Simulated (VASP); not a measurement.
# Mg12B25C24 (a cell with a defect) in VASP: a series of runs, part 2 of 2

VASP 6.6.1. The steps go on from the part before.

### 3 Single point, HSE06, collinear spin

POSCAR

```
Mg12B25C24
1.0
    4.6171364700      7.1705446600      0.0000000000
   -4.6171364700      7.1705446600      0.0000000000
    0.0000000000      0.0000000000      8.2977687400
Mg B C
12 25 24
Direct
   -0.0058503840      0.5059349020      0.1682117526
    0.5061896930     -0.0069613495      0.1682239009
    0.0089860030      0.0065173156     -0.0040715027
    0.4913680041      0.4924843527     -0.0040658419
   -0.0090723794      0.5103499046      0.4969090101
    0.5093508598     -0.0113035722      0.4968956165
    0.0145517472      0.0038442510      0.3377417669
    0.4857750431      0.4951523776      0.3377402565
   -0.0053744288      0.5034177159      0.8324443780
    0.5056760755     -0.0043851528      0.8324346200
    0.0095708678     -0.0002273043      0.6659909416
    0.4907137609      0.4992650620      0.6659857918
    0.3100219095      0.3994801300      0.1662026462
    0.8312684003      0.9228580785      0.1660716576
    0.1902859105      0.0995176825      0.1662703647
    0.6690448732      0.5761366560      0.1661440110
    0.4042871675      0.8165452560     -0.0060276515
    0.9120611820      0.3166304779     -0.0004323195
    0.0960148278      0.6824738239     -0.0060818617
    0.5882702702      0.1824073751     -0.0004969157
    0.3088250278      0.3999482558      0.4995931194
    0.8253373025      0.9122698814      0.4986633728
    0.1914828837      0.0990457412      0.4996617920
    0.6749349508      0.5867278623      0.4987223456
    0.3792046703      0.8187760224      0.3379415722
    0.9106705627      0.3162666071      0.3323778948
    0.1210721947      0.6802405820      0.3378692459
    0.5896377468      0.1827504782      0.3323063210
    0.3097404414      0.4062826673      0.8318529171
    0.8202873687      0.9134139385      0.8321505359
    0.1905674639      0.0927547215      0.8319241997
    0.6800275128      0.5856214708      0.8322087628
    0.4109388845      0.8165310074      0.6654909778
    0.9136296122      0.3171705308      0.6657430910
    0.0893563049      0.6824999482      0.6654358401
    0.5866691958      0.1818492829      0.6656716664
    0.2501707508      0.7494974806      0.2229221931
   -0.0066011402      0.2305223532      0.1664070224
    0.4551285564      0.7165507335      0.1608474784
    0.5069064700      0.2684879664      0.1663413549
    1.0451851590      0.7824509661      0.1607822299
    0.2220721669      0.4833539976     -0.0013488228
    0.7363436366     -0.0095269583      0.0006072371
    0.2782389703      1.0156716851     -0.0012735087
    0.7639670642      0.5085499917      0.0006728079
   -0.0064683564      0.2312077155      0.4990182015
    0.4812926622      0.7245873379      0.4993452210
    0.5067742458      0.2678051322      0.4989472396
    1.0189746993      0.7744119344      0.4992956353
    0.2177500260      0.4681032566      0.3341631687
    0.7408457145     -0.0071955328      0.3315174044
    0.2825836690      1.0309074034      0.3342237904
    0.7594631975      0.5062150188      0.3315861665
   -0.0079275190      0.2297732666      0.8330545820
    0.4875764435      0.7263177961      0.8315396376
    0.5082287519      0.2692557028      0.8329856372
    1.0127437479      0.7727219529      0.8314897800
    0.2227415349      0.4861654914      0.6663019385
    0.7307373877     -0.0111569861      0.6657243190
    0.2775640178      1.0128662086      0.6663666232
    0.7695757451      0.5101842443      0.6657863357
```

INCAR.step1

```
PREC = Accurate
ENCUT = 520
EDIFF = 1E-5
ISMEAR = -1
SIGMA = 0.01
LREAL = Auto
LASPH = True
NELM = 150
ALGO = Normal
ISIF = 2
LWAVE = True
LCHARG = False
ISPIN = 2
MAGMOM = 0 0 0 0 0 0 0 0 0 0 0 0 0.02 0.04 0.02 0.04 0.01 0.02 0.01 0.02 0.01 0.01 0.01 0.01 0 0.01 0 0.01 0 0 0 0 0.01 0.03 0.01 0.03 0.01 -0.01 0 -0.01 0 0 -0.01 0 -0.01 -0.01 0 -0.01 0 0 -0.01 0 -0.01 -0.01 0 -0.01 0 0 -0.01 0 -0.01
LORBIT = 11
NUPDOWN = 1.0
GGA = PE
NBANDS = 138
LUSENCCL = False
```

INCAR.step2

```
PREC = Accurate
ENCUT = 520
EDIFF = 1E-6
ISMEAR = -1
SIGMA = 0.01
LREAL = Auto
LASPH = True
NELM = 150
ALGO = Normal
ISIF = 2
LWAVE = False
LCHARG = False
ISPIN = 2
MAGMOM = 0 0 0 0 0 0 0 0 0 0 0 0 0.02 0.04 0.02 0.04 0.01 0.02 0.01 0.02 0.01 0.01 0.01 0.01 0 0.01 0 0.01 0 0 0 0 0.01 0.03 0.01 0.03 0.01 -0.01 0 -0.01 0 0 -0.01 0 -0.01 -0.01 0 -0.01 0 0 -0.01 0 -0.01 -0.01 0 -0.01 0 0 -0.01 0 -0.01
LORBIT = 11
NUPDOWN = 1.0
GGA = PE
LHFCALC = True
HFSCREEN = 0.2079
PRECFOCK = Fast
ISTART = 1
NBANDS = 138
LUSENCCL = False
```

KPOINTS

```
Automatic mesh
0
Gamma
  1 1 1
```

Potentials or basis: VASP PAW PBE potentials, release 64 (Mg, B, C).

Run with:

```sh
$ cat potpaw_PBE.64/Mg/POTCAR potpaw_PBE.64/B/POTCAR potpaw_PBE.64/C/POTCAR > POTCAR
$ cp INCAR.step1 INCAR
$ mpirun -np 1 vasp_gam > vasp.out
$ cp INCAR.step2 INCAR
$ mpirun -np 1 vasp_gam > vasp.out
```

It took 8.1 min on 1 × NVIDIA H100 80GB with 1 thread of AMD EPYC 7R13 (Zen 3), shared host; peak memory 1.5 GiB.

Results (log left out):

```
Free energy                                           : -464.8775 eV
Pressure                                              : -4.2 GPa
Largest force                                         : 1.267 eV/Å
Net moment                                            : 1.00 μB per cell
Site moments                                          : Mg +0.00; B +0.03, +0.06, +0.01, +0.02, +0.00, +0.05 (each value once); C -0.01, -0.00 (each value once) μB
Valence electrons inside the program's atomic spheres : Mg 0.38, 0.41, 0.39, 0.40 (each value once); B 2.02, 1.97, 2.04, 2.03, 1.98, 2.05, 1.85 (each value once); C 2.55, 2.50, 2.53, 2.54, 2.56 (each value once)
```

Forces in eV/Å, atoms in the order of the input:
```
Mg  -0.162 -0.222 -0.120
Mg   0.162  0.222 -0.121
Mg  -0.240 -0.026 -0.107
Mg   0.240  0.023 -0.109
Mg  -0.147 -0.147  0.247
Mg   0.148  0.146  0.247
Mg  -0.501 -0.167  0.194
Mg   0.501  0.165  0.194
Mg  -0.040 -0.117 -0.140
Mg   0.041  0.117 -0.138
Mg  -0.141 -0.038 -0.015
Mg   0.142  0.037 -0.014
B    0.306 -0.251 -0.231
B   -0.349 -0.824  0.172
B   -0.307  0.253 -0.230
B    0.347  0.826  0.170
B   -0.134 -0.025 -0.218
B   -0.048 -0.213  0.038
B    0.135  0.027 -0.219
B    0.048  0.207  0.038
B    0.302 -0.030  0.563
B   -0.112 -0.205  0.151
B   -0.303  0.034  0.560
B    0.112  0.210  0.152
B    0.507  0.436  0.847
B   -0.111 -0.101 -0.004
B   -0.506 -0.437  0.850
B    0.112  0.100 -0.004
B    0.246  0.008 -0.053
B   -0.063 -0.024 -0.082
B   -0.245 -0.008 -0.054
B    0.064  0.023 -0.082
B   -0.017 -0.173 -0.003
B    0.087 -0.326 -0.033
B    0.020  0.173 -0.002
B   -0.085  0.327 -0.032
B    0.000  0.001 -1.155
C    0.048  0.073 -0.021
C   -1.003 -0.318 -0.048
C   -0.043 -0.072 -0.024
C    0.999  0.317 -0.036
C   -0.303  0.143  0.181
C    0.095  0.318  0.087
C    0.308 -0.147  0.178
C   -0.101 -0.318  0.085
C    0.067  0.052  0.053
C   -0.045  0.023 -0.062
C   -0.066 -0.052  0.054
C    0.048 -0.020 -0.065
C   -0.588  1.041 -0.418
C   -0.071  0.182 -0.072
C    0.583 -1.044 -0.418
C    0.074 -0.184 -0.069
C    0.186  0.171 -0.045
C   -0.048 -0.034  0.007
C   -0.189 -0.169 -0.041
C    0.048  0.033  0.004
C    0.027 -0.078 -0.217
C    0.155  0.052 -0.075
C   -0.030  0.080 -0.220
C   -0.157 -0.051 -0.076
```

Stress tensor (GPa, compression positive):
```
-7.30 -1.97  0.00
-1.97 -2.55  0.00
 0.00  0.00 -2.70
```

Caveat: the k points lie up to 0.81 Å⁻¹ apart, too coarse for converged energies, forces and pressures; the PAW data sets were made with another functional, which shifts forces and pressure a little; the total moment is fixed, so each spin has its own Fermi level and the state may be an excited one.

### 4 Single point, HSE06, collinear spin

POSCAR is that of step 3.

INCAR.step1

```
SYSTEM = Mg12B25C24
PREC = Accurate
ENCUT = 520
EDIFF = 1E-5
ISMEAR = -1
SIGMA = 0.01
LREAL = Auto
LASPH = .True.
NELM = 150
ALGO = Normal
ISIF = 2
LWAVE = .True.
LCHARG = .False.
ISPIN = 2
MAGMOM = 0 0 0 0 0 0 0 0 0 0 0 0 0.01 0 0.01 0 0.03 0.02 0.03 0.02 0.01 0 0.01 0 0 0.01 0 0.01 0.02 0.03 0.02 0.03 0 0.01 0 0.01 0.02 0 0 0 0 0 0 0 0 0 0.01 0 0.01 0 0 0 0 -0.01 0 -0.01 0 0 0 0 0
LORBIT = 11
NUPDOWN = 1.0
NBANDS = 138
GGA = PE
LUSENCCL = .False.
```

INCAR.step2

```
SYSTEM = Mg12B25C24
PREC = Accurate
ENCUT = 520
EDIFF = 1E-6
ISMEAR = -1
SIGMA = 0.01
LREAL = Auto
LASPH = .True.
NELM = 150
ALGO = Normal
ISIF = 2
LWAVE = .False.
LCHARG = .False.
ISPIN = 2
MAGMOM = 0 0 0 0 0 0 0 0 0 0 0 0 0.01 0 0.01 0 0.03 0.02 0.03 0.02 0.01 0 0.01 0 0 0.01 0 0.01 0.02 0.03 0.02 0.03 0 0.01 0 0.01 0.02 0 0 0 0 0 0 0 0 0 0.01 0 0.01 0 0 0 0 -0.01 0 -0.01 0 0 0 0 0
LORBIT = 11
NUPDOWN = 1.0
GGA = PE
LHFCALC = .True.
HFSCREEN = 0.2079
PRECFOCK = Fast
NBANDS = 138
ISTART = 1
LUSENCCL = .False.
```

KPOINTS

```
regular mesh
0
Gamma
  1 1 1
  0 0 0
```

Run with:

```sh
$ cat potpaw_PBE.64/Mg/POTCAR potpaw_PBE.64/B/POTCAR potpaw_PBE.64/C/POTCAR > POTCAR
$ cp INCAR.step1 INCAR
$ mpirun -np 1 vasp_gam > vasp.out
$ cp INCAR.step2 INCAR
$ mpirun -np 1 vasp_gam > vasp.out
```

It took 7.6 min on 1 × NVIDIA H100 80GB with 1 thread of AMD EPYC 7R13 (Zen 3), shared host; peak memory 1.5 GiB.

It converged, with:

```yaml
Free_energy: -464.8775 eV
Pressure: -4.2 GPa
Largest_force: 1.267 eV/Å
Net_moment: 1.00 μB per cell
Site_moments: Mg +0.00; B +0.03, +0.06, +0.01, +0.02, +0.00, +0.05 (each value once); C -0.01, -0.00 (each value once) μB
Valence_electrons_inside_the_program's_atomic_spheres: Mg 0.38, 0.41, 0.39, 0.40 (each value once); B 2.02, 1.97, 2.04, 2.03, 1.98, 2.05, 1.85 (each value once); C 2.55, 2.50, 2.53, 2.54, 2.56 (each value once)
```

Forces on the atoms (eV/Å):
```
Mg  -0.162 -0.222 -0.120
Mg   0.162  0.222 -0.121
Mg  -0.240 -0.026 -0.107
Mg   0.240  0.023 -0.109
Mg  -0.147 -0.147  0.247
Mg   0.148  0.146  0.247
Mg  -0.501 -0.167  0.194
Mg   0.501  0.165  0.194
Mg  -0.040 -0.117 -0.140
Mg   0.041  0.117 -0.138
Mg  -0.141 -0.038 -0.015
Mg   0.142  0.037 -0.014
B    0.306 -0.251 -0.231
B   -0.349 -0.824  0.172
B   -0.307  0.253 -0.230
B    0.347  0.826  0.170
B   -0.134 -0.025 -0.218
B   -0.048 -0.213  0.038
B    0.135  0.027 -0.219
B    0.048  0.207  0.038
B    0.302 -0.030  0.563
B   -0.112 -0.205  0.151
B   -0.303  0.034  0.560
B    0.112  0.210  0.152
B    0.507  0.436  0.847
B   -0.111 -0.101 -0.004
B   -0.506 -0.437  0.850
B    0.112  0.100 -0.004
B    0.246  0.008 -0.053
B   -0.063 -0.024 -0.082
B   -0.245 -0.008 -0.054
B    0.064  0.023 -0.082
B   -0.017 -0.173 -0.003
B    0.087 -0.326 -0.033
B    0.020  0.173 -0.002
B   -0.085  0.327 -0.032
B    0.000  0.001 -1.155
C    0.048  0.073 -0.021
C   -1.003 -0.318 -0.048
C   -0.043 -0.072 -0.024
C    0.999  0.317 -0.036
C   -0.303  0.143  0.181
C    0.095  0.318  0.087
C    0.308 -0.147  0.178
C   -0.101 -0.318  0.085
C    0.067  0.052  0.053
C   -0.045  0.023 -0.062
C   -0.066 -0.052  0.054
C    0.048 -0.020 -0.065
C   -0.588  1.041 -0.418
C   -0.071  0.182 -0.072
C    0.583 -1.044 -0.418
C    0.074 -0.184 -0.069
C    0.186  0.171 -0.045
C   -0.048 -0.034  0.007
C   -0.189 -0.169 -0.041
C    0.048  0.033  0.004
C    0.027 -0.078 -0.217
C    0.155  0.052 -0.075
C   -0.030  0.080 -0.220
C   -0.157 -0.051 -0.076
```

Stress tensor (GPa, compression positive):
```
-7.30 -1.97  0.00
-1.97 -2.55  0.00
 0.00  0.00 -2.70
```

Caveat: the k points lie up to 0.81 Å⁻¹ apart, too coarse for converged energies, forces and pressures; the PAW data sets were made with another functional, which shifts forces and pressure a little; the total moment is fixed, so each spin has its own Fermi level and the state may be an excited one.
